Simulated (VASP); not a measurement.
# LiZn3 (Fm-3m) in VASP: further runs

LiZn3 is run at these levels: PBEsol+D3(BJ), PBEsol; tasks: single point.

All numbers are computed with VASP 6.6.1; they aren't measurements. Logs are shortened: lines on timing, memory, paths and dates and some standing lists are left out, and cuts for length are marked.

### Step 1. The cell of the first run

It takes space group Fm-3m (No. 225, cubic). Conventional cell: a = 6.022 Å, b = 6.022 Å, c = 6.022 Å, α = 90.00°, β = 90.00°, γ = 90.00°. Within 3.4 Å of Li (site symmetry m-3m) lie 14 Zn at 2.61 to 3.01 Å. Zn (site symmetry -43m) has 4 Li at 2.61 Å and 10 Zn at 2.61 to 3.01 Å within 3.4 Å. Zn (site symmetry m-3m) has 8 Zn at 2.61 Å and 6 Li at 3.01 Å within 3.4 Å.

### Step 2. Single point, PBEsol+D3(BJ)

File INCAR:

```
SYSTEM = LiZn3
PREC     = Accurate       ! precision mode
ENCUT    = 520            ! plane-wave cutoff, eV
EDIFF    = 1E-6           ! SCF threshold, eV
ISMEAR   = 1              ! smearing method
SIGMA    = 0.1            ! smearing width, eV
LREAL    = .FALSE.        ! projectors in reciprocal space
LASPH    = .TRUE.         ! aspherical terms in the spheres
NELM     = 60             ! most SCF steps
ALGO     = Normal         ! electronic algorithm
ISIF     = 2              ! what is computed and relaxed
LWAVE    = .FALSE.        ! write WAVECAR
LCHARG   = .FALSE.        ! write CHGCAR
GGA      = PS             ! functional
IVDW     = 12             ! dispersion correction
NBANDS   = 28             ! bands
```

File KPOINTS:

```
Automatic mesh
0
G
  7 7 7
  0 0 0
```

File POSCAR:

```
LiZn3
1.0
    4.2583540000      0.0000000000      0.0000000000
    2.1291770000      3.6878427423      0.0000000000
    2.1291770000      1.2292809141      3.4769314814
Li Zn
1 3
Direct
    0.0000000000      0.0000000000      0.0000000000
    0.2500000000      0.2500000000      0.2500000000
    0.7500000000      0.7500000000      0.7500000000
    0.5000000000      0.5000000000      0.5000000000
```

Potentials or basis: VASP PAW PBE potentials, release 64 (Li_sv, Zn).

The run is started by

```bash
cat potpaw_PBE.64/Li_sv/POTCAR potpaw_PBE.64/Zn/POTCAR > POTCAR
mpirun -np 1 vasp_std > vasp.out
```

OUTCAR:

```text
SYSTEM = LiZn3
   PREC = Accurate
   ENCUT = 520
   EDIFF = 1E-6
   ISMEAR = 1
   LREAL = .FALSE.
   LASPH = .TRUE.
   NELM = 60
   ISIF = 2
   GGA = PS
   IVDW = 12
 IVDW          = 12

 ion  position               nearest neighbor table
   1  0.000  0.000  0.000-   3 2.61   2 2.61   2 2.61   3 2.61   3 2.61   2 2.61   3 2.61   2 2.61

   2  0.250  0.250  0.250-   1 2.61   4 2.61   1 2.61   4 2.61   1 2.61   4 2.61   1 2.61   4 2.61
                             3 3.01   3 3.01   3 3.01   3 3.01   3 3.01   3 3.01
   3  0.750  0.750  0.750-   4 2.61   1 2.61   1 2.61   4 2.61   4 2.61   1 2.61   4 2.61   1 2.61
                             2 3.01   2 3.01   2 3.01   2 3.01   2 3.01   2 3.01
   4  0.500  0.500  0.500-   2 2.61   3 2.61   2 2.61   3 2.61   2 2.61   3 2.61   2 2.61   3 2.61

  LATTYP: Found a face centered cubic cell.
 ALAT       =     6.0222219802

  Lattice vectors:

 A1 = (   4.2583540000,   0.0000000000,   0.0000000000)
 A2 = (   2.1291770000,   3.6878427423,   0.0000000000)
 A3 = (   2.1291770000,   1.2292809141,   3.4769314814)

Analysis of symmetry for initial positions (statically):
=====================================================================
 Subroutine PRICEL returns:
 Original cell was already a primitive cell.

 Routine SETGRP: Setting up the symmetry group for a
 face centered cubic supercell.

 Subroutine GETGRP returns: Found 48 space group operations
 (whereof 48 operations were pure point group operations)
 out of a pool of 48 trial point group operations.

The static configuration has the point symmetry O_h .

Analysis of symmetry for dynamics (positions and initial velocities):
=====================================================================
 Subroutine PRICEL returns:
 Original cell was already a primitive cell.

 Routine SETGRP: Setting up the symmetry group for a
 face centered cubic supercell.

 Subroutine GETGRP returns: Found 48 space group operations
 (whereof 48 operations were pure point group operations)
 out of a pool of 48 trial point group operations.

The dynamic configuration has the point symmetry O_h .

 Subroutine INISYM returns: Found 48 space group operations
 (whereof 48 operations are pure point group operations),
 and found     1 'primitive' translations

----------------------------------------------------------------------------------------

                                     Primitive cell

  volume of cell :      54.6022

  direct lattice vectors                    reciprocal lattice vectors
     4.258354000  0.000000000  0.000000000     0.234832520 -0.135580619 -0.095869975
     2.129177000  3.687842742  0.000000000     0.000000000  0.271161237 -0.095869975
     2.129177000  1.229280914  3.476931481     0.000000000  0.000000000  0.287609924

  length of vectors
     4.258354000  4.258354000  4.258354000     0.287609924  0.287609924  0.287609924

  position of ions in fractional coordinates (direct lattice)
     0.000000000  0.000000000  0.000000000
     0.250000000  0.250000000  0.250000000
     0.750000000  0.750000000  0.750000000
     0.500000000  0.500000000  0.500000000

  ion indices of the primitive-cell ions
   primitive index   ion index
                 1           1
                 2           2
                 3           3
                 4           4

----------------------------------------------------------------------------------------

 KPOINTS: Automatic mesh

Automatic generation of k-mesh.
 Grid dimensions read from file:
 generate k-points for:    7    7    7

 Generating k-lattice:

  Cartesian coordinates                     Fractional coordinates (reciprocal lattice)
     0.033547503 -0.019368660 -0.013695711     0.142857143  0.000000000  0.000000000
     0.000000000  0.038737320 -0.013695711     0.000000000  0.142857143 -0.000000000
     0.000000000  0.000000000  0.041087132     0.000000000  0.000000000  0.142857143

  Length of vectors
     0.041087132  0.041087132  0.041087132

  Shift w.r.t. Gamma in fractional coordinates (k-lattice)
     0.000000000  0.000000000  0.000000000

 Subroutine IBZKPT returns following result:
 ===========================================

 Found     20 irreducible k-points:

 Following reciprocal coordinates:
            Coordinates               Weight
  0.000000  0.000000  0.000000      1.000000
  0.142857  0.000000  0.000000      8.000000
  0.285714 -0.000000  0.000000      8.000000
  0.428571 -0.000000  0.000000      8.000000
  0.142857  0.142857  0.000000      6.000000
  0.285714  0.142857  0.000000     24.000000
[... 12 lines left out ...]
 -0.428571  0.428571  0.142857     24.000000
 -0.285714  0.428571  0.142857     24.000000
   k-points           NKPTS =     20   k-points in BZ     NKDIM =     20   number of bands    NBANDS=     28
   number of dos      NEDOS =    301   number of ions     NIONS =      4
   total plane-waves  NPLWV =  32768
   dimension x,y,z NGX =    32 NGY =   32 NGZ =   32
   dimension x,y,z NGXF=    64 NGYF=   64 NGZF=   64
   ions per type =               1   3
   NGX,Y,Z   is equivalent  to a cutoff of  12.49, 12.49, 12.49 a.u.
   NGXF,Y,Z  is equivalent  to a cutoff of  24.99, 24.99, 24.99 a.u.
 SYSTEM =  LiZn3
   PREC   = accura    normal or accurate (medium, high low for compatibility)
   ISTART =      0    job   : 0-new  1-cont  2-samecut
   ICHARG =      2    charge: 1-file 2-atom 10-const
   ISPIN  =      1    spin polarized calculation?
   LNONCOLLINEAR =      F non collinear calculations
   LSORBIT =      F    spin-orbit coupling
   LASPH  =      T    aspherical Exc in radial PAW
   ENCUT  =  520.0 eV  38.22 Ry    6.18 a.u.   7.92  7.92  7.92*2*pi/ulx,y,z
   NELM   =     60;   NELMIN=  2; NELMDL= -5     # of ELM steps
   EDIFF  = 0.1E-05   stopping-criterion for ELM
   LREAL  =      F    real-space projection
   EDIFFG = 0.1E-04   stopping-criterion for IOM
   NSW    =      0    number of steps for IOM
   IBRION =     -1    ionic relax: 0-MD 1-quasi-New 2-CG
   NFREE  =      0    steps in history (QN), initial steepest desc. (CG)
   ISIF   =      2    stress and relaxation
   ISYM   =      2    0-nonsym 1-usesym 2-fastsym
   POTIM  = 0.5000    time-step for ionic-motion
   TEBEG  =    0.0;   TEEND  =   0.0 temperature during run
   PSTRESS=    0.0 pullay stress
   NELECT =      39.0000    total number of electrons
   NUPDOWN=      -1.0000    fix difference up-down
   EMIN   =  10.00;   EMAX   =-10.00  energy-range for DOS
   EFERMI =   0.00;   METHOD = LEGACY
   ISMEAR =     1;   SIGMA  =   0.10  broadening in eV -4-tet -1-fermi 0-gaus
   EFERMI_NEDOS =   21; number of points for ismear=-14 and -15
   IALGO  =     38    algorithm
   IMIX   =      4    mixing-type and parameters
     AMIX     =   0.40;   BMIX     =  1.00
     AMIX_MAG =   1.60;   BMIX_MAG =  1.00
  volume/ion in A,a.u.               =      13.65        92.12
  Fermi-wavevector in a.u.,A,eV,Ry     =   1.463388  2.765403 29.136952  2.141506
  Thomas-Fermi vector in A             =   2.579489
   LORBIT       =      0    0 simple, 1 ext, 2 COOP (PROOUT), +10 PAW based schemes
   GGA     = PS    functional components
   LHFCALC =     F    Hartree Fock is set to
   AEXX    =    0.0000 exact exchange contribution
   IVDW    =    12    specifies the selected vdW correction
   LEPSILON=     F    determine dielectric tensor
   LRPA    =     F    only Hartree local field effects (RPA)
 non-spin polarized calculation
 Methfessel and Paxton  Order N= 1 SIGMA  =   0.10
  energy-cutoff  :      520.00
  volume of cell :       54.60
 maximum number of plane-waves:      1483
   NGX = 15   NGY = 15   NGZ = 15

 number of electron      39.0000009 magnetization

 Free energy of the ion-electron system (eV)
  ---------------------------------------------------
  ext. energy  EPLUGINS =         0.00000000
  ---------------------------------------------------
  free energy    TOTEN  =        -7.34911263 eV

  energy without entropy =       -7.34835788  energy(sigma->0) =       -7.34886104

 E-fermi :   2.9353     XC(G=0): -11.2944

 val. band max:        2.9005452730   @ k =  -0.2857   0.2857  -0.0000
 cond. band min:       2.9766019130   @ k =   0.2857   0.2857   0.0000
 fundamental gap:      0.0760566400
 Fermi energy:         2.9353473498

 k-point     1 :       0.0000    0.0000    0.0000
  band No.  band energies     occupation
      1     -42.3584      2.00000
      2      -6.6567      2.00000
      3      -5.0623      2.00000
      4      -5.0623      2.00000
      5      -4.7761      2.00000
      6      -4.7761      2.00000
[... 20 lines left out ...]
     27       8.4915      0.00000
     28       8.8535      0.00000

 k-point     2 :       0.1429    0.0000    0.0000
  band No.  band energies     occupation
      1     -42.3583      2.00000
      2      -6.4281      2.00000
      3      -5.0294      2.00000
      4      -5.0294      2.00000
      5      -4.8754      2.00000
      6      -4.8255      2.00000
[... 20 lines left out ...]
     27       9.2411      0.00000
     28      10.6218      0.00000

 k-point     3 :       0.2857   -0.0000    0.0000
  band No.  band energies     occupation
      1     -42.3582      2.00000
      2      -5.8034      2.00000
      3      -4.9363      2.00000
      4      -4.9363      2.00000
      5      -4.9062      2.00000
      6      -4.8682      2.00000
[... 20 lines left out ...]
     27      11.1431      0.00000
     28      14.2873      0.00000

 k-point     4 :       0.4286   -0.0000    0.0000
  band No.  band energies     occupation
      1     -42.3581      2.00000
      2      -5.1793      2.00000
      3      -4.8940      2.00000
      4      -4.8940      2.00000
      5      -4.8791      2.00000
      6      -4.8252      2.00000
[... 454 lines left out ...]
     27      13.1461      0.00000
     28      15.4973      0.00000

 k-point    19 :      -0.4286    0.4286    0.1429
  band No.  band energies     occupation
      1     -42.3579      2.00000
      2      -5.0725      2.00000
      3      -5.0652      2.00000
      4      -4.9947      2.00000
      5      -4.8685      2.00000
      6      -4.7134      2.00000
[... 20 lines left out ...]
     27      14.1269      0.00000
     28      14.9989      0.00000

 k-point    20 :      -0.2857    0.4286    0.1429
  band No.  band energies     occupation
      1     -42.3579      2.00000
      2      -5.0847      2.00000
      3      -5.0243      2.00000
      4      -4.9368      2.00000
      5      -4.8632      2.00000
      6      -4.8273      2.00000
[... 20 lines left out ...]
     27      13.4515      0.00000
     28      15.7548      0.00000

------------------------ aborting loop because EDIFF is reached ----------------------------------------

 Edisp (eV)   -1.38645

 E8    (eV) :    -0.8944

  FORCE on cell =-STRESS in cart. coord.  units (eV):
  Direction    XX          YY          ZZ          XY          YZ          ZX
  --------------------------------------------------------------------------------------
  -------------------------------------------------------------------------------------
  Total      -1.56701    -1.56701    -1.56701    -0.00000     0.00000     0.00000
  in kB     -45.98033   -45.98033   -45.98033    -0.00000     0.00000     0.00000
  external pressure =      -45.98 kB  Pullay stress =        0.00 kB

 VOLUME and BASIS-vectors are now :
 -----------------------------------------------------------------------------
  energy-cutoff  :      520.00
  volume of cell :       54.60
      direct lattice vectors                 reciprocal lattice vectors
     4.258354000  0.000000000  0.000000000     0.234832520 -0.135580619 -0.095869975
     2.129177000  3.687842742  0.000000000     0.000000000  0.271161237 -0.095869975
     2.129177000  1.229280914  3.476931481     0.000000000  0.000000000  0.287609924

 POSITION                                       TOTAL-FORCE (eV/Angst)
 -----------------------------------------------------------------------------------
      0.00000      0.00000      0.00000        -0.000000     -0.000000      0.000000
      2.12918      1.22928      0.86923        -0.000000     -0.000000     -0.000000
      6.38753      3.68784      2.60770         0.000000      0.000000      0.000000
      4.25835      2.45856      1.73847        -0.000000     -0.000000      0.000000
 -----------------------------------------------------------------------------------
    total drift:                                0.000000      0.000000     -0.000000

  FREE ENERGIE OF THE ION-ELECTRON SYSTEM (eV)
  ---------------------------------------------------
  free  energy   TOTEN  =        -8.7355669288 eV

  energy  without entropy=       -8.7348121781  energy(sigma->0) =       -8.73531535
```

Wall time 34 s (1 thread of Intel Xeon 8259CL, shared host); peak memory 0.19 GiB.

What came out:

```yaml
Free_energy: -8.7356 eV
Band_gap_on_the_k_mesh: zero (an odd number of electrons rules out a gap without spin polarisation)
Dispersion_energy_per_atom: -0.347 eV
```

Caveat: the cutoff is under 1.25 times the usual one of these potentials, so pressure, stress and relaxed cells hold a basis-set (Pulay) error; the PAW data sets were made with another functional, which shifts forces and pressure a little.

(Part 1 of 2 ends here.)
